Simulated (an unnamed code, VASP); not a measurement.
## Ti28Si18AsO94 (undercooled, nearly rigid 60TiO2-40SiO2 (mol %) at 1500 K): VASP beside the unnamed code

Aim: how closely do two programs agree when they are given the same cell, functional and k mesh? Of the first pair: The structure shown is the start of the unnamed-code relaxation below; VASP solves that cell, so the two are compared at the walk's first step.

Calculated with the unnamed code; plane waves, with VASP 6.6.1 beside it; RPBE.

### 1. The structure

The cell holds 141 atoms: 28 Ti, 18 Si, 1 As and 94 O. Its edges and angles: a = 12.901 Å, b = 12.901 Å, c = 12.901 Å, α = 90.0°, β = 90.0°, γ = 90.0°. It derives from Ti28Si19O94 (undercooled, nearly rigid 60TiO2-40SiO2 (mol %) at 1500 K). As first built, before any earlier steps moved the atoms or strained the cell (in the runner's words): 141 atoms (28 Ti, 19 Si, 94 O) placed at random at 2.96 g/cm^3, melted at 4000 K for 10 ps at fixed volume with the Morse and Coulomb pair potential with partial charges (Pedone, Malavasi, Menziani, Cormack and Segre, J. Phys. Chem. B 110, 11780 (2006)). Snapshot at the end of a hold of 10 ps at 1500 K and zero pressure. Nearest the centre at fractional (0.842, 0.433, 0.776): As47 at 0.00 Å, O66 at 1.63 Å, O123 at 1.63 Å, O57 at 1.65 Å, O98 at 1.66 Å, Si32 at 2.94 Å, O70 at 3.07 Å, O114 at 3.23 Å.

### 2. The unnamed code: relaxation, RPBE

The unnamed code runs on its PAW soft_1 files.

The two programs are compared at the cell with which this relaxation starts, whose forces are those of its first step.

input.yaml

```yaml
crystal:
  lattice:
    - [12.90086, 0.0, 0.0]
    - [0.0, 12.90086, 0.0]
    - [0.0, 0.0, 12.90086]
  atoms:
    - { symbol: Ti, position: [0.5112, 0.93033, 0.81145] }
    - { symbol: Ti, position: [0.81288, 0.68665, 0.69357] }
[... 2 atom lines left out ...]
    - { symbol: Ti, position: [0.68278, 0.27687, 0.92485] }
[... 3 atom lines left out ...]
    - { symbol: Ti, position: [0.1134, 0.31257, 0.02877] }
    - { symbol: Ti, position: [0.804, 0.2758, 0.58104] }
[... 4 atom lines left out ...]
    - { symbol: Ti, position: [0.60745, 0.46669, 0.52918] }
    - { symbol: Ti, position: [0.12579, 0.49447, 0.61287] }
[... 8 atom lines left out ...]
    - { symbol: Ti, position: [0.7462, 0.61866, 0.97652] }
    - { symbol: Ti, position: [0.06844, 0.27508, 0.77062] }
[... 1 atom line left out ...]
    - { symbol: Ti, position: [0.55174, 0.57897, 0.77803] }
[... 2 atom lines left out ...]
    - { symbol: Si, position: [0.99013, 0.35572, 0.44495] }
    - { symbol: Si, position: [0.98992, 0.5039, 0.93393] }
[... 7 atom lines left out ...]
    - { symbol: Si, position: [0.03833, 0.73794, 0.6229] }
[... 5 atom lines left out ...]
    - { symbol: Si, position: [0.61558, 0.24688, 0.27317] }
    - { symbol: Si, position: [0.85096, 0.12358, 0.76979] }
[... 1 atom line left out ...]
    - { symbol: O, position: [0.7752, 0.12792, 0.87756] }
[... 1 atom line left out ...]
    - { symbol: O, position: [0.03089, 0.44346, 0.52738] }
[... 1 atom line left out ...]
    - { symbol: O, position: [0.91355, 0.71804, 0.59863] }
    - { symbol: O, position: [0.65705, 0.62163, 0.8647] }
[... 2 atom lines left out ...]
    - { symbol: O, position: [0.75233, 0.37836, 0.8492], spin: 0.6 }
    - { symbol: O, position: [0.68794, 0.34652, 0.53907] }
    - { symbol: O, position: [0.08282, 0.62136, 0.65547] }
[... 3 atom lines left out ...]
    - { symbol: O, position: [0.66956, 0.54118, 0.06577] }
[... 1 atom line left out ...]
    - { symbol: O, position: [0.90427, 0.41864, 0.3758] }
    - { symbol: O, position: [0.85858, 0.36883, 0.66887], spin: 0.6 }
[... 3 atom lines left out ...]
    - { symbol: O, position: [0.88593, 0.57067, 0.9653] }
[... 2 atom lines left out ...]
    - { symbol: O, position: [0.75939, 0.25943, 0.04508] }
[... 1 atom line left out ...]
    - { symbol: O, position: [0.83933, 0.77898, 0.79779] }
[... 2 atom lines left out ...]
    - { symbol: O, position: [0.923, 0.26172, 0.49916] }
[... 10 atom lines left out ...]
    - { symbol: O, position: [0.78506, 0.16454, 0.66898] }
[... 1 atom line left out ...]
    - { symbol: O, position: [0.5811, 0.34678, 0.98994] }
[... 3 atom lines left out ...]
    - { symbol: O, position: [0.12503, 0.39694, 0.71067] }
[... 2 atom lines left out ...]
    - { symbol: O, position: [0.95551, 0.42653, 0.83539], spin: 0.6 }
[... 7 atom lines left out ...]
    - { symbol: O, position: [0.68698, 0.71547, 0.63677] }
[... 2 atom lines left out ...]
    - { symbol: O, position: [0.5885, 0.22399, 0.81027] }
    - { symbol: O, position: [0.47862, 0.47428, 0.83824] }
[... 3 atom lines left out ...]
    - { symbol: O, position: [0.94446, 0.20504, 0.79272] }
[... 2 atom lines left out ...]
    - { symbol: O, position: [0.75149, 0.75029, 0.02327] }
[... 3 atom lines left out ...]
    - { symbol: O, position: [0.02231, 0.42089, 0.02452] }
[... 1 atom line left out ...]
    - { symbol: O, position: [0.82228, 0.55323, 0.74265], spin: 0.6 }
[... 1 atom line left out ...]
    - { symbol: O, position: [0.68103, 0.5535, 0.4474] }
[... 1 atom line left out ...]
    - { symbol: O, position: [0.09301, 0.56949, 0.89877] }
[... 2 atom lines left out ...]
    - { symbol: O, position: [0.1263, 0.25935, 0.8975] }
[... 4 atom lines left out ...]
    - { symbol: O, position: [0.88813, 0.34349, 0.17426] }
[... 1 atom line left out ...]
    - { symbol: O, position: [0.12659, 0.18635, 0.67803] }
[... 1 atom line left out ...]
    - { symbol: O, position: [0.60168, 0.51697, 0.65962] }
[... 1 atom line left out ...]
    - { symbol: O, position: [0.43264, 0.00583, 0.08908] }
magnetization:
  spin_polarized: true
kpoints:
  mp_grid: { grid: [1, 1, 1] }
hamiltonian:
  xc: rpbe
  pseudopotentials: { kind: paw, paw: { folder: soft_1 } }
scf:
  occupations: { method: fermi_dirac, width: 0.025 }
  lower_state_search: "off"
output:
  forces: true
  eigenvalues: true
relax:
  f_tol: 0.05
  max_steps: 90
```

The run is started by

```console
$ dft run input.yaml --threads 4 --pin off --max-ram 15872MiB --backend cpu --events-out ev --progress --plain --runs-dir out
```

Numbers of over 12 decimals in the logs are rounded to 6 here.

What it wrote:

```text
Engine: dft, aarch64-unknown-linux-gnu
Pseudopotentials: kind: paw
Pseudopotential: Ti, paw, valence charge 12, recommended cutoff 420 eV (normal), soft_1/Ti.paw
Pseudopotential: Si, paw, valence charge 4, recommended cutoff 420 eV (normal), soft_1/Si.paw
Pseudopotential: As, paw, valence charge 15, recommended cutoff 420 eV (normal), soft_1/As.paw
Pseudopotential: O, paw, valence charge 6, recommended cutoff 420 eV (normal), soft_1/O.paw
Functional definition: RPBE
  parameter kappa = 0.804
  parameter beta = 0.066725
  exchange = rpbe_x(kappa = kappa, mu = beta*pi^2/3)
  correlation = pbe_c(beta = beta)
Crystal: 141 atoms, lattice volume = 2147.118 Å³
Basis set: ecut = 420 eV, 41923 PW (Γ), exchange–correlation on 180×180×180 points (8 copies of the dense FFT grid, shifted against one another)
Bands: 636, of which v1, the nominal top of the filled ones, is band 494 counted from 1 (493 counted from 0)
Symmetry: 1 space group operations
Space group: P1 (ITA 1), of the structure as read, at distance tolerance 1.3e-4 Å
Magnetic group: BNS 1.1 (UNI 1), of the structure as read, at distance tolerance 1.3e-4 Å
k-points: 1
Non-local potential: Ti, projectors of the file, l = 0: 3, l = 1: 2, l = 2: 3, l = 3: 1
Non-local potential: Si, projectors of the file, l = 0: 2, l = 1: 2, l = 2: 1
Non-local potential: As, projectors of the file, l = 0: 2, l = 1: 2, l = 2: 3, l = 3: 1
Non-local potential: O, projectors of the file, l = 0: 2, l = 1: 2, l = 2: 1
PAW form: soft (Blöchl's): semilocal exchange-correlation on the pseudo side does not see the compensation charge
PAW frozen core: Ti, regenerated for the run's functional, and the local potential with it (the file was generated under x = pbe(κ = 0.804, μ = 0.219515), c = pbe(β = 0.066725))
PAW frozen core: Si, regenerated for the run's functional, and the local potential with it (the file was generated under x = pbe(κ = 0.804, μ = 0.219515), c = pbe(β = 0.066725))
PAW frozen core: As, regenerated for the run's functional, and the local potential with it (the file was generated under x = pbe(κ = 0.804, μ = 0.219515), c = pbe(β = 0.066725))
PAW frozen core: O, regenerated for the run's functional, and the local potential with it (the file was generated under x = pbe(κ = 0.804, μ = 0.219515), c = pbe(β = 0.066725))
PAW one-centre angular grid: Ti, 590 points (default); XC on 64 Gauss nodes
PAW one-centre angular grid: Si, 110 points (default); XC on 64 Gauss nodes
PAW one-centre angular grid: As, 590 points (default); XC on 64 Gauss nodes
PAW one-centre angular grid: O, 110 points (default); XC on 64 Gauss nodes
Initial density: superposition of atomic densities (chi_scale 0.1, normalization cell, long waves kept (reshape's long-wave potential 0.77 eV rms))
Starting moments: Σ|m| = 3 μB on 5 of 141 sites
Initial wavefunctions: pseudopotential atomic-orbital guess
Functional: x = rpbe, c = pbe(β = 0.066725)
SCF iter   1: F=—  HF=-140201.725141 eV  |F-HF|=—  |Δ(HF+E_count)|=         —  Δρ=4.17e-2 (↑3.99e-2 ↓4.17e-2)  dr2=2.64e2  dr2_m=1.58e0  M=0.010 μB ∫|m|=0.671 μB  β_m=0.30  ethr=3.10e-3  ⟨swp⟩=6.0  Hψ=4801  notcnv=0  defer=102
preconditioner: auto → Resta (q_TF=auto, 2.397 Å⁻¹)  ε∞=6.0  [insulator: Δε(μ)=0.091 eV  Ē_g=9.848 eV  σ=0.025 eV  W_gap=0.60  n_scr=484 (ndim 8)  ℏωp=22.0 eV  f_vac=0.091  D(μ)=34.44/eV (n_scr^D=178)  ε∞_Penn≈6.0]
spin=Collinear: Resta preconditioning applied to the charge; magnetization (m = ρ↑ − ρ↓) channel mixes plain (no charge-response kernel on spin).
SCF iter   2: F=—  HF=-140164.851469 eV  |F-HF|=—  |Δ(HF+E_count)|=    3.69e1  Δρ=2.77e-2 (↑2.64e-2 ↓2.77e-2)  dr2=9.67e1  dr2_m=8.65e-1  M=0.008 μB ∫|m|=0.460 μB  β_m=0.30  ethr=3.10e-3  ⟨swp⟩=3.0  Hψ=2468  notcnv=0  defer=238
SCF iter   3: F=—  HF=-140147.078769 eV  |F-HF|=—  |Δ(HF+E_count)|=    1.78e1  Δρ=1.61e-2 (↑1.58e-2 ↓1.61e-2)  dr2=2.97e1  dr2_m=4.69e-1  M=0.003 μB ∫|m|=0.338 μB  β_m=0.30  ethr=3.10e-3  ⟨swp⟩=3.0  Hψ=2508  notcnv=0  defer=219
SCF iter   4: F=—  HF=-140144.209968 eV  |F-HF|=—  |Δ(HF+E_count)|=    2.87e0  Δρ=1.19e-2 (↑1.19e-2 ↓1.18e-2)  dr2=1.15e1  dr2_m=2.55e-1  M=-0.016 μB ∫|m|=0.270 μB  β_m=0.30  ethr=3.01e-3  ⟨swp⟩=2.5  Hψ=1513  notcnv=0  defer=234
SCF iter   5: F=—  HF=-140144.026873 eV  |F-HF|=—  |Δ(HF+E_count)|=   1.83e-1  Δρ=8.46e-3 (↑8.45e-3 ↓8.46e-3)  dr2=6.30e0  dr2_m=1.37e-1  M=-0.007 μB ∫|m|=0.203 μB  β_m=0.30  ethr=1.17e-3  ⟨swp⟩=5.0  Hψ=3415  notcnv=0  defer=220
SCF iter   6: F=—  HF=-140144.306796 eV  |F-HF|=—  |Δ(HF+E_count)|=   2.80e-1  Δρ=6.07e-3 (↑6.05e-3 ↓6.07e-3)  dr2=4.83e0  dr2_m=7.36e-2  M=0.007 μB ∫|m|=0.152 μB  β_m=0.30  ethr=6.38e-4  ⟨swp⟩=6.0  Hψ=3082  notcnv=0  defer=206
[...]
- { symbol: Si, position: [0.321739, 0.087239, 0.432316] }
    - { symbol: Si, position: [0.223082, 0.581125, 0.891970] }
    - { symbol: Si, position: [0.163207, 0.079690, 0.606939] }
    - { symbol: Si, position: [0.019112, 0.115710, 0.173028] }
    - { symbol: Si, position: [0.726966, 0.00816854, 0.455707] }
    - { symbol: Si, position: [0.038358, 0.736781, 0.624991] }
    - { symbol: Si, position: [0.741138, 0.860835, 0.088725] }
    - { symbol: As, position: [0.838599, 0.430169, 0.773968] }
    - { symbol: Si, position: [0.351795, 0.450853, 0.546270] }
    - { symbol: Si, position: [0.541349, 0.167308, 0.484168] }
    - { symbol: Si, position: [0.373518, 0.417628, 0.795019] }
    - { symbol: Si, position: [0.615903, 0.249531, 0.273371] }
    - { symbol: Si, position: [0.852339, 0.122478, 0.770406] }
    - { symbol: O, position: [0.561543, 0.811818, 0.454087] }
    - { symbol: O, position: [0.775220, 0.122975, 0.876141] }
    - { symbol: O, position: [0.833743, 0.859281, 0.175701] }
    - { symbol: O, position: [0.030681, 0.442634, 0.526567] }
    - { symbol: O, position: [0.350423, 0.847394, 0.786610] }
    - { symbol: O, position: [0.912531, 0.722484, 0.599243] }
    - { symbol: O, position: [0.659909, 0.621488, 0.862598] }
    - { symbol: O, position: [0.044028, 0.818145, 0.723575] }
    - { symbol: O, position: [0.558796, 0.153096, 0.212461] }
    - { symbol: O, position: [0.744935, 0.379668, 0.850238] }
    - { symbol: O, position: [0.690169, 0.345124, 0.538664] }
    - { symbol: O, position: [0.078017, 0.618115, 0.657266] }
    - { symbol: O, position: [0.306522, 0.728946, 0.613995] }
    - { symbol: O, position: [0.609608, 0.117997, 0.988591] }
    - { symbol: O, position: [0.205381, 0.638431, 0.200662] }
    - { symbol: O, position: [0.668008, 0.538990, 0.063248] }
    - { symbol: O, position: [0.282517, 0.175617, 0.348989] }
    - { symbol: O, position: [0.903485, 0.417074, 0.375142] }
    - { symbol: O, position: [0.864251, 0.365779, 0.662808] }
    - { symbol: O, position: [0.086958, 0.215559, 0.129760] }
    - { symbol: O, position: [0.284930, 0.974848, 0.392550] }
    - { symbol: O, position: [0.231921, 0.378348, 0.055966] }
    - { symbol: O, position: [0.885233, 0.572512, 0.961932] }
    - { symbol: O, position: [0.062048, 0.011531, 0.114894] }
[...]
- { symbol: O, position: [0.464918, 0.877095, 0.267634] }
    - { symbol: O, position: [0.887427, 0.344362, 0.172291] }
    - { symbol: O, position: [0.417031, 0.059516, 0.788928] }
    - { symbol: O, position: [0.129649, 0.177952, 0.681789] }
    - { symbol: O, position: [0.895912, 0.00575725, 0.750327] }
    - { symbol: O, position: [0.604283, 0.515107, 0.658417] }
    - { symbol: O, position: [0.210245, 0.993326, 0.920539] }
    - { symbol: O, position: [0.432611, 0.011168, 0.092941] }
```

Wall time 39 min (4 threads of Arm Neoverse V1, shared host); peak memory 6.4 GiB.

### 3. VASP: single point, RPBE, start cell, pair 1

The same cell, functional, mesh and smearing now go to VASP, with its own data sets.

Lines of VASP's logs that name or quote its potential files are left out.

INCAR

```
SYSTEM = Ti28Si18AsO94
PREC = Accurate
ENCUT = 520
EDIFF = 1E-06
NELM = 200
ISMEAR = -1
SIGMA = 0.025
LREAL = Auto
ALGO = Normal
GGA = RP
NBANDS = 587
ISPIN = 2
MAGMOM = -0.29 -0 -0 -0 -0.02 -0 -0.01 -0 -0 -0 -0 -0 -0 -0 -0 -0 -0.01 -0 -0.25 -0 -0.03 -0 -0 -0 -0 -0 -0 -0 0 -0 -0 -0 -0 -0 -0 -0 -0 -0 -0 -0 -0 -0 -0 -0 -0 -0 -0 0 -0 -0 0 0 0 -0 -0 -0 -0 0 0 0 -0 0 0 0 0 0 0 0 0 -0 0 -0 0 0 0 -0 -0 0 0 0 0 0.01 -0 -0 0 -0.01 0 0 0 -0 0 0 0 -0 0 0 -0 -0 0 -0 0 -0 0 0 0 0 -0 0.01 0 -0 0 0 0 0 0 -0 -0 -0 0 -0 -0 0 0 0 0 0 -0 -0 0 0 0 -0 -0 0 0 0.01 0 0 0 0.01 0
LASPH = .TRUE.
LMAXMIX = 4
LORBIT = 11
LWAVE = .FALSE.
LCHARG = .FALSE.
ISIF = 2
GGA_COMPAT = .FALSE.
```

POSCAR

```
Ti28Si18AsO94
1.0
   12.9008600000      0.0000000000      0.0000000000
    0.0000000000     12.9008600000      0.0000000000
    0.0000000000      0.0000000000     12.9008600000
Ti Si As O
28 18 1 94
Direct
    0.5111984782      0.9303333266      0.8114497793
    0.8128837922      0.6866518976      0.6935661654
[... 2 atom lines left out ...]
    0.6827761870      0.2768730147      0.9248530718
[... 3 atom lines left out ...]
    0.1134032925      0.3125683094      0.0287732756
    0.8040006635      0.2758033185      0.5810387835
[... 4 atom lines left out ...]
    0.6074478756      0.4666898176      0.5291817755
    0.1257900636      0.4944709112      0.6128738704
[... 8 atom lines left out ...]
    0.7461983155      0.6186564307      0.9765162943
    0.0684372980      0.2750824364      0.7706230437
[... 1 atom line left out ...]
    0.5517384112      0.5789691540      0.7780334024
[... 2 atom lines left out ...]
    0.9901277899      0.3557204713      0.4449470810
    0.9899185016      0.5038966394      0.9339299861
[... 7 atom lines left out ...]
    0.0383307779      0.7379430519      0.6228964581
[... 5 atom lines left out ...]
    0.8509587733      0.1235809086      0.7697936417
    0.8418120962      0.4329478810      0.7761265528
[... 1 atom line left out ...]
    0.7751963823      0.1279217044      0.8775616509
[... 1 atom line left out ...]
    0.0308894136      0.4434588082      0.5273834458
[... 1 atom line left out ...]
    0.9135514997      0.7180374022      0.5986267582
    0.6570492200      0.6216329764      0.8647020431
[... 2 atom lines left out ...]
    0.7523296896      0.3783623727      0.8491992007
    0.6879386335      0.3465195344      0.5390725890
    0.0828161843      0.6213616767      0.6554679300
[... 3 atom lines left out ...]
    0.6695600138      0.5411809755      0.0657708091
[... 1 atom line left out ...]
    0.9042730485      0.4186387574      0.3757966523
    0.8585784204      0.3688281246      0.6688701373
[... 3 atom lines left out ...]
    0.8859331858      0.5706673819      0.9652999878
[... 2 atom lines left out ...]
    0.7593912344      0.2594323169      0.0450822658
[... 1 atom line left out ...]
    0.8393316415      0.7789790758      0.7977917751
[... 2 atom lines left out ...]
    0.9230004821      0.2617189862      0.4991605211
[... 10 atom lines left out ...]
    0.7850561901      0.1645394183      0.6689786572
[... 1 atom line left out ...]
    0.5811007948      0.3467830827      0.9899417558
[... 3 atom lines left out ...]
    0.1250304243      0.3969425294      0.7106735520
[... 2 atom lines left out ...]
    0.9555099427      0.4265297042      0.8353861681
[... 7 atom lines left out ...]
    0.6869774573      0.7154716817      0.6367715021
[... 2 atom lines left out ...]
    0.5885034021      0.2239928191      0.8102715633
    0.4786192548      0.4742784590      0.8382386911
[... 3 atom lines left out ...]
    0.9444564161      0.2050405942      0.7927223456
[... 2 atom lines left out ...]
    0.7514925362      0.7502910659      0.0232697665
[... 3 atom lines left out ...]
    0.0223085903      0.4208866696      0.0245177453
[... 1 atom line left out ...]
    0.8222785148      0.5532266841      0.7426481645
[... 1 atom line left out ...]
    0.6810321172      0.5534979839      0.4473965302
[... 1 atom line left out ...]
    0.0930093033      0.5694891658      0.8987695394
[... 2 atom lines left out ...]
    0.1263016574      0.2593470513      0.8974983063
[... 4 atom lines left out ...]
    0.8881268381      0.3434887287      0.1742597005
[... 1 atom line left out ...]
    0.1265884600      0.1863519176      0.6780323172
[... 1 atom line left out ...]
    0.6016808182      0.5169732871      0.6596226918
[... 1 atom line left out ...]
    0.4326378241      0.0058290688      0.0890793327
```

KPOINTS

```
Automatic mesh
0
Gamma
1 1 1
0 0 0
```

PAW data sets: Ti_sv, Si, As and O (PBE family, release 64).

The run is started by

```console
$ export OMP_NUM_THREADS=4
$ mpirun -np 1 vasp_gam
```

What it wrote:

```text
[banner, memory and clock lines left out]
running    1 mpi-ranks, on    1 nodes
[...]
Offloading initialized ...    1 GPUs detected
[...]
|                                                                             |
|               ----> ADVICE to this user running VASP <----                  |
|                                                                             |
|     You enforced a specific xc type in the INCAR file but a different       |
|     [... a line on the potential file left out ...]
|     I HOPE YOU KNOW WHAT YOU ARE DOING!                                     |
|                                                                             |

 LDA part: xc-table for (Slater+PW92), standard interpolation
 POSCAR, INCAR and KPOINTS ok, starting setup
[...]
entering main loop
       N       E                     dE             d eps       ncg     rms          rms(c)
DAV:   1     0.162805039373E+05    0.16281E+05   -0.54477E+05  2348   0.186E+03
DAV:   2     0.225188548508E+04   -0.14029E+05   -0.13215E+05  2444   0.557E+02
DAV:   3    -0.108813554689E+04   -0.33400E+04   -0.32232E+04  2724   0.251E+02
DAV:   4    -0.140072132097E+04   -0.31259E+03   -0.31099E+03  3208   0.850E+01
[...]
DAV:  38    -0.113613396156E+04   -0.11223E-05   -0.57204E-06  2240   0.362E-03    0.141E-02
DAV:  39    -0.113613396024E+04    0.13237E-05   -0.75021E-06  1744   0.287E-03    0.721E-03
DAV:  40    -0.113613396004E+04    0.19908E-06   -0.14750E-06  1512   0.236E-03
   1 F= -.11361340E+04 E0= -.11361092E+04  d E =-.495809E-01  mag=     0.4070
```

Parts of OUTCAR (step 3):

```text
 magnetization (x)
# of ion       s       p       d       tot
------------------------------------------
    1        0.001   0.001   0.123   0.125
    2        0.000   0.000   0.043   0.043
    3        0.000   0.000   0.008   0.009
    4       -0.000   0.000   0.000   0.000
    5        0.000   0.000   0.012   0.012
    6        0.000   0.000   0.000   0.000
[...]
139       -0.000  -0.001   0.000  -0.001
  140       -0.000  -0.004   0.000  -0.004
  141       -0.000  -0.001   0.000  -0.001
--------------------------------------------------
tot          0.001  -0.033   0.381   0.349
```

The magnetic state follows from one typed start and may not be the lowest. The gap is under twice the smearing width, so the edge states are partly filled and the run can't tell a small gap from a semimetal. The PAW data sets were made with PBE, which is usual practice but a small mismatch for other functionals.

### 4. Comparison

Known differences besides the potentials themselves: VASP starts from the moments at which the unnamed code ended; the data sets hold 987 valence electrons in the unnamed code (on its PAW soft_1 files) and 977 in VASP; the cutoff is 420 eV in the unnamed code and 520 eV in VASP (PREC = Accurate, projectors in real space); the unnamed code makes its cores anew for this functional, VASP keeps those of its PBE data sets. Total energies have different zeros and are not compared.

Forces on 8 of the 141 atoms, those with the largest forces and the largest differences (eV/Å; atoms numbered as in POSCAR):

| atom | unnamed code x, y, z | VASP x, y, z |
| --- | --- | --- |
| Ti2 | -0.385, 1.816, -0.581 | -0.421, 1.814, -0.595 |
| Ti5 | -1.126, -1.895, 0.883 | -1.226, -1.873, 0.876 |
| Ti10 | -1.047, -1.447, -1.337 | -1.029, -1.479, -1.385 |
| Si32 | 0.654, 0.965, 1.533 | 0.688, 0.991, 1.528 |
| O57 | -0.583, 0.721, 0.385 | -0.996, 0.361, 0.706 |
| O66 | 1.243, -0.169, -1.276 | 1.290, -0.500, -1.764 |
| O98 | 2.120, -0.439, 0.607 | 2.569, -0.459, 0.869 |
| O123 | -0.170, 1.095, -0.172 | -0.257, 1.548, -0.297 |

The forces differ by 70 meV/Å r.m.s., which is 20.5 % of the r.m.s. force of 0.342 eV/Å (both taken over all components). Moments aren't recorded for both runs of this pair, so they may hold unlike magnetic states.

[end of part 1 of 2]

[Lines on the potential files, build, host, timing and source positions are cut from VASP's logs without a mark.]

[Logs are printed without paths, hosts, clocks, repeated set-up lines and the standing remarks that a program may print on its own settings, such as how far it seeks lower states.]

[Hosts, paths, dates, database ids (printed as entryN), source tags and the programs' standing remarks are cut or masked in the printed files.]

[VASP runs that did not converge can be left out without a line of their own.]
